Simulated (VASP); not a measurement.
# NiS: what each functional gives, and what it costs, part 7 of 10

Aim: the band gap of NiS at many levels of theory on one cell, with the cost of each. The start is a cell from a database of measured crystal structures.

VASP 6.6.1, plane waves and PAW; the level of theory is named at each step.

So far. Step 8 (Bands with LDA): There is no gap at this level. Step 9 (Bands with PBEsol): There is no gap at this level.

**10. Bands with r2SCAN**

This step: r2SCAN, spin-polarised from an antiferromagnetic start; plane waves and PAW (Ni, S) (VASP 6.6.1).

r2SCAN adds the kinetic-energy density, costs more than a GGA and is run with LASPH.

INCAR

```
SYSTEM = NiS
PREC = Accurate
ENCUT = 400
EDIFF = 1E-06
NELM = 100
ISMEAR = 0
SIGMA = 0.02
LREAL = .FALSE.
ALGO = Normal
METAGGA = R2SCAN
LASPH = .TRUE.
NBANDS = 32
ISPIN = 2
MAGMOM = 1.2 -1.2 0 0
LMAXMIX = 4
LORBIT = 11
LWAVE = .FALSE.
LCHARG = .FALSE.
KPAR = 8
```

POSCAR

```
NiS
1.0
    3.4300000000      0.0000000000      0.0000000000
   -1.7150000000      2.9704671350      0.0000000000
    0.0000000000      0.0000000000      5.3400000000
Ni S
2 2
Direct
    0.0000000000      0.0000000000      0.0000000000
    0.0000000000      0.0000000000      0.5000000000
    0.3333333333      0.6666666667      0.2500000000
    0.6666666667      0.3333333333      0.7500000000
```

KPOINTS

```
Automatic mesh
0
Gamma
5 5 3
0 0 0
```

KPOINTS_OPT

```
Line mode
16
Line-mode
Reciprocal
  0.00000000   0.00000000   0.00000000 GAMMA
  0.50000000   0.00000000   0.00000000 M

  0.50000000   0.00000000   0.00000000 M
  0.33333333   0.33333333   0.00000000 K

  0.33333333   0.33333333   0.00000000 K
  0.00000000   0.00000000   0.00000000 GAMMA

  0.00000000   0.00000000   0.00000000 GAMMA
  0.00000000   0.00000000   0.50000000 A

  0.00000000   0.00000000   0.50000000 A
  0.50000000   0.00000000   0.50000000 L

  0.50000000   0.00000000   0.50000000 L
  0.33333333   0.33333333   0.50000000 H

  0.33333333   0.33333333   0.50000000 H
  0.00000000   0.00000000   0.50000000 A

  0.50000000   0.00000000   0.50000000 L
  0.50000000   0.00000000   0.00000000 M

  0.33333333   0.33333333   0.00000000 K
  0.33333333   0.33333333   0.50000000 H
```

Potentials, in the order of the species: Ni and S (PBE family, release 64).

Command:

```console
$ mpirun -np 8 vasp_std
```

What it wrote:

```text
[banner, memory and clock lines left out]
running    8 mpi-ranks, on    1 nodes
[...]
[... a notice as in an earlier step ...]

 [... a notice as in an earlier step ...]

 LDA part: xc-table for (None), standard interpolation
 POSCAR, INCAR and KPOINTS ok, starting setup
[...]
entering main loop
       N       E                     dE             d eps       ncg     rms          rms(c)
DAV:   1     0.173651567482E+03    0.17365E+03   -0.11320E+04  1304   0.979E+02
DAV:   2    -0.301634230309E+02   -0.20381E+03   -0.18365E+03  1352   0.243E+02
DAV:   3    -0.481814910523E+02   -0.18018E+02   -0.16880E+02  1552   0.782E+01
DAV:   4    -0.486011630611E+02   -0.41967E+00   -0.41822E+00  1456   0.121E+01
[...]
DAV:  16    -0.418333542631E+02   -0.11905E-04   -0.28362E-06  1528   0.305E-02    0.996E-03
DAV:  17    -0.418333570060E+02   -0.27430E-05   -0.12678E-06   912   0.145E-02    0.402E-03
DAV:  18    -0.418333579659E+02   -0.95987E-06   -0.59434E-07   736   0.664E-03
   1 F= -.41833358E+02 E0= -.41833358E+02  d E =-.288335E-27  mag=    -0.0000
 Start KPOINTS_OPT (optional k-point list driver)
k-point batch [1-10\144]
       N       E                     dE             ncg
DAV:   1     0.356134304662E+04    0.12544E+04     1296
DAV:   2     0.140150885615E+04   -0.21598E+04     1384
DAV:   3     0.120374608889E+04   -0.19776E+03     1464
DAV:   4     0.119935251392E+04   -0.43936E+01     1536
DAV:   5     0.119922003641E+04   -0.13248E+00     1800
DAV:   6     0.119921759018E+04   -0.24462E-02     1600
DAV:   7     0.119921756182E+04   -0.28365E-04     1864
DAV:   8     0.119921756165E+04   -0.16921E-06     1120
[...]
k-point batch [141-144\144]
       N       E                     dE             ncg
DAV:   1     0.804592026025E+04   -0.31669E+04      520
DAV:   2     0.721770882322E+04   -0.82821E+03      552
DAV:   3     0.714732316214E+04   -0.70386E+02      624
DAV:   4     0.714575702863E+04   -0.15661E+01      616
DAV:   5     0.714570097465E+04   -0.56054E-01      784
DAV:   6     0.714569999752E+04   -0.97714E-03      664
DAV:   7     0.714569999035E+04   -0.71676E-05      800
DAV:   8     0.714569999030E+04   -0.54834E-07      464
```

It took 2.5 min on 8 MPI ranks of AMD EPYC 7R43, shared host; peak memory 1.4 GiB; 20 min of CPU time.

Parts of OUTCAR (step 10):

```text
  Total        1.0703624      1.0703624      0.9404614      0.0000000      0.0000000     -0.0000000
  in kB       31.5196438     31.5196438     27.6943652      0.0000000      0.0000000     -0.0000000
  external PRESSURE =      30.2445509 kB  Pullay stress =       0.0000000 kB

 POSITION                                       TOTAL-FORCE (eV/Angst)
 -----------------------------------------------------------------------------------
      0.00000      0.00000      0.00000         0.000000      0.000000      0.000000
      0.00000      0.00000      2.67000         0.000000      0.000000      0.000000
     -0.00000      1.98031      1.33500        -0.000000     -0.000000     -0.000000
      1.71500      0.99016      4.00500         0.000000      0.000000     -0.000000
 -----------------------------------------------------------------------------------
    total drift:                               -0.000000      0.000000      0.000000

  FREE ENERGIE OF THE ION-ELECTRON SYSTEM (eV)
  ---------------------------------------------------
  free  energy   TOTEN  =       -41.8333579659 eV

  energy  without entropy=      -41.8333579659  energy(sigma->0) =      -41.83335797

 magnetization (x)
# of ion       s       p       d       tot
------------------------------------------
    1       -0.011  -0.023   1.142   1.109
    2        0.011   0.023  -1.142  -1.109
    3        0.000   0.000   0.000   0.000
    4        0.000   0.000   0.000   0.000
--------------------------------------------------
tot          0.000  -0.000  -0.000  -0.000

[... 2 parts as in an earlier step ...]

[... 1 further part left out ...]
[key lines of the parts left out:]
E-fermi :   8.1825
```

The magnetic order is the lowest of the few collinear ones that converged above; longer or canted patterns were not tried. At this level the cell is under a pressure of 3.0 GPa, so at these settings it is away from equilibrium.

Both spin channels agree. Electronic bands along the path, in eV, zero at the valence-band top; v1 is the highest filled band, c1 the lowest empty one:

| point | v4 | v3 | v2 | v1 | c1 | c2 | c3 | c4 |
| --- | --- | --- | --- | --- | --- | --- | --- | --- |
| Γ | -1.38 | -1.38 | -1.07 | -0.70 | 1.86 | 1.86 | 4.33 | 5.15 |
| 0.53 of the way | -1.93 | -1.56 | -1.25 | -0.57 | 1.26 | 1.82 | 5.36 | 6.25 |
| M | -2.01 | -1.69 | -1.66 | -0.92 | 1.07 | 2.01 | 5.11 | 5.19 |
| 0.53 of the way | -2.16 | -1.72 | -1.54 | -0.88 | 0.92 | 0.97 | 3.76 | 6.49 |
| K | -2.29 | -1.87 | -1.19 | -1.19 | 0.64 | 0.64 | 3.09 | 8.31 |
| 0.53 of the way | -1.92 | -1.65 | -1.23 | -0.18 | 1.07 | 1.47 | 5.95 | 6.67 |
| Γ | -1.38 | -1.38 | -1.07 | -0.70 | 1.86 | 1.86 | 4.33 | 5.15 |
| 0.47 of the way | -1.54 | -1.31 | -0.63 | -0.63 | 1.73 | 1.73 | 4.76 | 5.87 |
| A | -2.16 | -1.74 | 0.00 | 0.00 | 1.50 | 1.50 | 5.82 | 6.00 |
| 0.47 of the way | -1.86 | -1.24 | -1.08 | -0.40 | 0.59 | 1.11 | 5.52 | 5.62 |
| L | -1.81 | -1.74 | -1.15 | -0.50 | 0.69 | 1.56 | 4.02 | 4.10 |
| 0.47 of the way | -1.97 | -1.74 | -1.30 | -1.10 | 1.22 | 1.80 | 4.84 | 4.92 |
| H | -1.81 | -1.81 | -1.50 | -1.50 | 1.82 | 1.82 | 6.13 | 6.13 |
| 0.47 of the way | -1.71 | -1.69 | -1.27 | -0.78 | 0.87 | 1.03 | 6.00 | 6.08 |
| A | -2.16 | -1.74 | 0.00 | 0.00 | 1.50 | 1.50 | 5.82 | 6.00 |
| jump to L | -1.81 | -1.74 | -1.15 | -0.50 | 0.69 | 1.56 | 4.02 | 4.10 |
| 0.53 of the way | -1.87 | -1.72 | -1.53 | -0.80 | 1.34 | 1.42 | 3.74 | 5.12 |
| M | -2.01 | -1.69 | -1.66 | -0.92 | 1.07 | 2.01 | 5.11 | 5.19 |
| jump to K | -2.29 | -1.87 | -1.19 | -1.19 | 0.64 | 0.64 | 3.09 | 8.31 |
| 0.47 of the way | -2.09 | -1.96 | -1.30 | -1.30 | 1.09 | 1.09 | 4.07 | 7.61 |
| H | -1.81 | -1.81 | -1.50 | -1.50 | 1.82 | 1.82 | 6.13 | 6.13 |

Of the projections kept (Ni, S), the largest for each band there; the rest of the weight can lie on other orbitals:

| point | v4 | v3 | v2 | v1 | c1 | c2 | c3 | c4 |
| --- | --- | --- | --- | --- | --- | --- | --- | --- |
| Γ | S 0.88 | S 0.88 | Ni 0.96 | S 0.94 | Ni 0.65 | Ni 0.65 | Ni 0.62 | Ni 0.54 |
| M | Ni 0.97 | Ni 0.99 | Ni 0.93 | Ni 0.84 | Ni 0.90 | Ni 0.63 | Ni 0.89 | Ni 0.71 |
| K | Ni 0.95 | Ni 1.00 | Ni 0.84 | Ni 0.84 | Ni 0.91 | Ni 0.91 | Ni 1.00 | Ni 0.54 |
| Γ | S 0.88 | S 0.88 | Ni 0.96 | S 0.94 | Ni 0.65 | Ni 0.65 | Ni 0.62 | Ni 0.54 |
| A | Ni 0.80 | Ni 0.84 | S 0.58 | S 0.58 | Ni 0.67 | Ni 0.67 | Ni 0.65 | Ni 0.66 |
| L | Ni 0.98 | Ni 0.97 | Ni 0.62 | Ni 0.59 | Ni 0.84 | Ni 0.80 | Ni 0.71 | Ni 0.70 |

The gap is 0.58 eV, indirect, from A to a point between the labelled ones. LDA gave none; this run took 3.1 times the core time.

**11. Bands with TB-mBJ**

This step: TB-mBJ, spin-polarised from an antiferromagnetic start; plane waves and PAW (Ni, S) (VASP 6.6.1).

TB-mBJ is a local potential fitted to gaps: it costs far less than a hybrid but gives no energy.

INCAR: that of step 10 with these lines changed.

```diff
@@ -4,3 +4,3 @@
 EDIFF = 1E-06
-NELM = 100
+NELM = 150
 ISMEAR = 0
@@ -9,3 +9,3 @@
 ALGO = Normal
-METAGGA = R2SCAN
+METAGGA = MBJ
 LASPH = .TRUE.
```

POSCAR is that of step 10.

KPOINTS is that of step 10.

KPOINTS_OPT is that of step 10.

Command:

```console
$ mpirun -np 8 vasp_std
```

What it wrote:

```text
[... set-up lines as in an earlier step ...]
 entering main loop
       N       E                     dE             d eps       ncg     rms          rms(c)
DAV:   1     0.432429983553E+03    0.43243E+03   -0.10691E+04  1304   0.926E+02
DAV:   2     0.237296753041E+03   -0.19513E+03   -0.17543E+03  1352   0.230E+02
DAV:   3     0.220553026475E+03   -0.16744E+02   -0.15449E+02  1544   0.734E+01
DAV:   4     0.220158752769E+03   -0.39427E+00   -0.39261E+00  1496   0.113E+01
[...]
DAV:  47     0.235724824100E+03    0.45537E-05   -0.20127E-11   640   0.236E-05    0.861E-06
DAV:  48     0.235724825488E+03    0.13883E-05   -0.14023E-11   640   0.186E-05    0.475E-06
DAV:  49     0.235724826104E+03    0.61613E-06   -0.83882E-12   640   0.156E-05
   1 F= 0.23572483E+03 E0= 0.23572483E+03  d E =-.283877E-35  mag=    -0.0000
 Start KPOINTS_OPT (optional k-point list driver)
k-point batch [1-10\144]
       N       E                     dE             ncg
DAV:   1     0.364438151470E+04    0.13375E+04     1296
DAV:   2     0.154553015176E+04   -0.20989E+04     1352
DAV:   3     0.136087843981E+04   -0.18465E+03     1528
DAV:   4     0.135690539218E+04   -0.39730E+01     1552
DAV:   5     0.135668355255E+04   -0.22184E+00     2240
DAV:   6     0.135668206363E+04   -0.14889E-02     1616
DAV:   7     0.135668201205E+04   -0.51573E-04     1808
DAV:   8     0.135668201168E+04   -0.37129E-06     1256
[...]
k-point batch [141-144\144]
       N       E                     dE             ncg
DAV:   1     0.807689183108E+04   -0.31360E+04      528
DAV:   2     0.727905118737E+04   -0.79784E+03      536
DAV:   3     0.721346710921E+04   -0.65584E+02      632
DAV:   4     0.721214254037E+04   -0.13246E+01      624
DAV:   5     0.721207264891E+04   -0.69891E-01      888
DAV:   6     0.721207206130E+04   -0.58761E-03      680
DAV:   7     0.721207203889E+04   -0.22405E-04      792
DAV:   8     0.721207203868E+04   -0.20878E-06      512
```

It took 1.9 min on 8 MPI ranks; peak memory 1.6 GiB.

From OUTCAR (step 11):

```text
  Total     -127.6975255   -127.6975255   -127.8996199      0.0000000      0.0000000     -0.0000000
  in kB    -3760.3904008  -3760.3904009  -3766.3416017      0.0000000      0.0000000     -0.0000000
  external PRESSURE =   -3762.3741344 kB  Pullay stress =       0.0000000 kB

 POSITION                                       TOTAL-FORCE (eV/Angst)
 -----------------------------------------------------------------------------------
      0.00000      0.00000      0.00000         0.000000      0.000000     -0.000000
      0.00000      0.00000      2.67000         0.000000      0.000000     -0.000000
     -0.00000      1.98031      1.33500         0.000000      0.000000      0.000000
      1.71500      0.99016      4.00500        -0.000000     -0.000000     -0.000000
 -----------------------------------------------------------------------------------
    total drift:                               -0.000000      0.000000      0.000000

  FREE ENERGIE OF THE ION-ELECTRON SYSTEM (eV)
  ---------------------------------------------------
  free  energy   TOTEN  =       235.7248261042 eV

  energy  without entropy=      235.7248261042  energy(sigma->0) =      235.72482610

 magnetization (x)
# of ion       s       p       d       tot
------------------------------------------
    1       -0.014  -0.027   1.396   1.355
    2        0.014   0.027  -1.396  -1.355
    3        0.000   0.000   0.000   0.000
    4        0.000   0.000   0.000   0.000
--------------------------------------------------
tot         -0.000   0.000   0.000   0.000

[... 2 parts as in an earlier step ...]

[... 1 further part left out ...]
[key lines of the parts left out:]
E-fermi :   8.5187
```

This functional is a potential without an energy, so its energies, forces and stress mean nothing and are not read.

Both spin channels agree. Electronic bands along the path, in eV, zero at the valence-band top; v1 is the highest filled band, c1 the lowest empty one:

| point | v4 | v3 | v2 | v1 | c1 | c2 | c3 | c4 |
| --- | --- | --- | --- | --- | --- | --- | --- | --- |
| Γ | -1.31 | -1.16 | -1.16 | -0.51 | 2.46 | 2.46 | 4.92 | 5.80 |
| 0.53 of the way | -1.85 | -1.47 | -1.31 | -0.43 | 2.13 | 2.50 | 5.91 | 6.86 |
| M | -2.13 | -1.86 | -1.31 | -0.83 | 1.99 | 2.66 | 5.57 | 5.79 |
| 0.53 of the way | -2.20 | -1.86 | -1.43 | -0.91 | 1.87 | 1.91 | 4.46 | 6.93 |
| K | -2.25 | -2.00 | -1.27 | -1.27 | 1.68 | 1.68 | 3.82 | 8.88 |
| 0.53 of the way | -1.88 | -1.59 | -1.45 | -0.15 | 1.93 | 2.34 | 6.60 | 7.20 |
| Γ | -1.31 | -1.16 | -1.16 | -0.51 | 2.46 | 2.46 | 4.92 | 5.80 |
| 0.47 of the way | -1.55 | -1.24 | -0.48 | -0.48 | 2.41 | 2.41 | 5.31 | 6.43 |
| A | -2.10 | -1.76 | 0.00 | 0.00 | 2.31 | 2.31 | 6.29 | 6.48 |
| 0.47 of the way | -1.89 | -1.22 | -1.10 | -0.42 | 1.62 | 2.01 | 6.12 | 6.21 |
| L | -1.91 | -1.86 | -1.09 | -0.50 | 1.68 | 2.49 | 4.71 | 4.82 |
| 0.47 of the way | -2.07 | -1.85 | -1.21 | -0.85 | 2.00 | 2.63 | 5.48 | 5.59 |
| H | -1.84 | -1.84 | -1.24 | -1.24 | 2.55 | 2.55 | 6.66 | 6.66 |
| 0.47 of the way | -1.75 | -1.69 | -1.24 | -0.69 | 1.81 | 1.89 | 6.58 | 6.65 |
| A | -2.10 | -1.76 | 0.00 | 0.00 | 2.31 | 2.31 | 6.29 | 6.48 |
| jump to L | -1.91 | -1.86 | -1.09 | -0.50 | 1.68 | 2.49 | 4.71 | 4.82 |
| 0.53 of the way | -2.02 | -1.87 | -1.23 | -0.69 | 2.20 | 2.23 | 4.45 | 5.63 |
| M | -2.13 | -1.86 | -1.31 | -0.83 | 1.99 | 2.66 | 5.57 | 5.79 |
| jump to K | -2.25 | -2.00 | -1.27 | -1.27 | 1.68 | 1.68 | 3.82 | 8.88 |
| 0.47 of the way | -2.04 | -2.04 | -1.26 | -1.26 | 2.00 | 2.00 | 4.75 | 8.01 |
| H | -1.84 | -1.84 | -1.24 | -1.24 | 2.55 | 2.55 | 6.66 | 6.66 |

Of the projections kept (Ni, S), the largest for each band there; the rest of the weight can lie on other orbitals:

| point | v4 | v3 | v2 | v1 | c1 | c2 | c3 | c4 |
| --- | --- | --- | --- | --- | --- | --- | --- | --- |
| Γ | Ni 0.96 | S 0.88 | S 0.88 | S 0.94 | Ni 0.72 | Ni 0.72 | Ni 0.62 | Ni 0.54 |
| M | Ni 0.99 | Ni 0.98 | Ni 0.79 | Ni 0.76 | Ni 0.93 | Ni 0.71 | Ni 0.90 | Ni 0.71 |
| K | Ni 0.91 | Ni 1.00 | Ni 0.79 | Ni 0.79 | Ni 0.93 | Ni 0.93 | Ni 1.00 | Ni 0.56 |
| Γ | Ni 0.96 | S 0.88 | S 0.88 | S 0.94 | Ni 0.72 | Ni 0.72 | Ni 0.62 | Ni 0.54 |
| A | Ni 0.76 | Ni 0.80 | S 0.62 | S 0.62 | Ni 0.74 | Ni 0.74 | Ni 0.65 | Ni 0.66 |
| L | Ni 0.94 | Ni 0.94 | Ni 0.56 | Ni 0.53 | Ni 0.88 | Ni 0.84 | Ni 0.73 | Ni 0.72 |

The gap is 1.59 eV, indirect, from A to a point between the labelled ones. LDA gave none; this run took 2.4 times the core time.

(Continued in part 8 of 10.)

[Lines on the potential files, build, host, timing and source positions are cut from VASP's logs without a mark.]

[Logs are printed without paths, hosts, clocks, repeated set-up lines and the standing remarks that a program may print on its own settings, such as how far it seeks lower states.]

[Hosts, paths, dates, database ids (printed as entryN), source tags and the programs' standing remarks are cut or masked in the printed files.]

[A measured line is paired with the nearest computed mode of its activity, which favours agreement.]

[In band tables of VASP the shares of atoms and orbitals are scaled to a sum of 1 inside the atoms' spheres.]
